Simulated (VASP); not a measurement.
Set up this calculation in VASP 6.6.1, as the native input.

```yaml
Task: single point
Functional: PBEsol
Potentials_or_basis: VASP PAW PBE potentials, release 64 (Be, N)
Cutoff: 520 eV
k_mesh: 4 × 4 × 2
Occupations: gaussian, width 0.01 eV
Spin: no spin polarisation
Dipole_correction: no
Further_INCAR_settings: ALGO = Normal; EDIFF = 1e-07; NBANDS = 16
```

The structure of Be3N2 lies in POSCAR:

```
Be3N2
1.0
    2.8177777100      0.0000000000      0.0000000000
   -1.4088888600      2.4402670800      0.0000000000
    0.0000000000      0.0000000000      4.6670220000
Be N
3 2
Direct
    0.0000000000      0.0000000000      0.0000000000
    0.6666666705      0.3333333292      0.6496329994
    0.3333333330      0.6666666708      0.3503670006
    0.3333333330      0.6666666708      0.7470579997
    0.6666666705      0.3333333292      0.2529420003
```

One way to write it, as run:

INCAR

```
SYSTEM = Be3N2
  PREC = Accurate
  ENCUT = 520
  EDIFF = 1E-7
  ISMEAR = 0
  SIGMA = 0.01
  LREAL = .FALSE.
  LASPH = .TRUE.
  NELM = 80
  ALGO = Normal
  ISIF = 2
  LWAVE = .FALSE.
  LCHARG = .FALSE.
  GGA = PS
  NBANDS = 16
```

KPOINTS

```
regular mesh
0
G
  4 4 2
  0 0 0
```

Potentials or basis: VASP PAW PBE potentials, release 64 (Be, N).

Launch:

```sh
$ cat potpaw_PBE.64/Be/POTCAR potpaw_PBE.64/N/POTCAR > POTCAR
$ mpirun -np 1 vasp_std > vasp.out
```

Results of the run:

* Pressure: -2.9 GPa
* Largest force: 0.015 eV/Å
* Band gap on the k mesh: 4.21 eV, indirect (least direct gap 6.36 eV)

Caveat: the k points lie up to 0.67 Å⁻¹ apart; the PAW data sets were made with another functional, which shifts forces and pressure a little.

Run time: 5.3 s on 1 thread of Intel Xeon 6975P-C, with other jobs on the host, peak memory 0.14 GiB.
